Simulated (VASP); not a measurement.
A run of VASP 6.6.1 is set up as follows.

Contents of INCAR:

```
SYSTEM = TlSn
ALGO     = Normal         ! electronic algorithm
EDIFF    = 1E-6           ! SCF threshold, eV
ENCUT    = 520            ! plane-wave cutoff, eV
GGA      = PS             ! functional
ISIF     = 2              ! what is computed and relaxed
ISMEAR   = 0              ! smearing method
LASPH    = .TRUE.         ! aspherical terms in the spheres
LCHARG   = .TRUE.         ! write CHGCAR
LELF     = .TRUE.         ! ELF
LREAL    = .FALSE.        ! projectors in reciprocal space
LVHAR    = .TRUE.       
LWAVE    = .FALSE.        ! write WAVECAR
NBANDS   = 20             ! bands
NELM     = 100            ! most SCF steps
PREC     = Accurate       ! precision mode
SIGMA    = 0.1            ! smearing width, eV
```

KPOINTS

```
k-points
0
G
  12 12 10
  0 0 0
```

File POSCAR:

```
TlSn
1.0
    3.3087047180      0.0000000000      0.0000000000
    0.0000000000      3.3087047180      0.0000000000
    0.0000000000      0.0000000000      5.0138781868
Tl Sn
1 1
Direct
    0.0000000000      0.0000000000      0.0000000000
    0.5000000000      0.5000000000      0.5000000000
```

Potentials or basis: VASP PAW PBE potentials, release 64 (Tl_d, Sn_d).

The run is started by

```sh
$ cat potpaw_PBE.64/Tl_d/POTCAR potpaw_PBE.64/Sn_d/POTCAR > POTCAR
$ mpirun -np 1 vasp_std > vasp.out
```

Question: Predict the pressure.

Answer: -0.1 GPa.

Caveat: the PAW data sets were made with another functional, which shifts forces and pressure a little.

Time and hardware: the PBEsol single point behind this (2 atoms in its input) took 59 s on one MPI rank of Intel Xeon 6975P-C (Granite Rapids). The host was shared with other jobs.
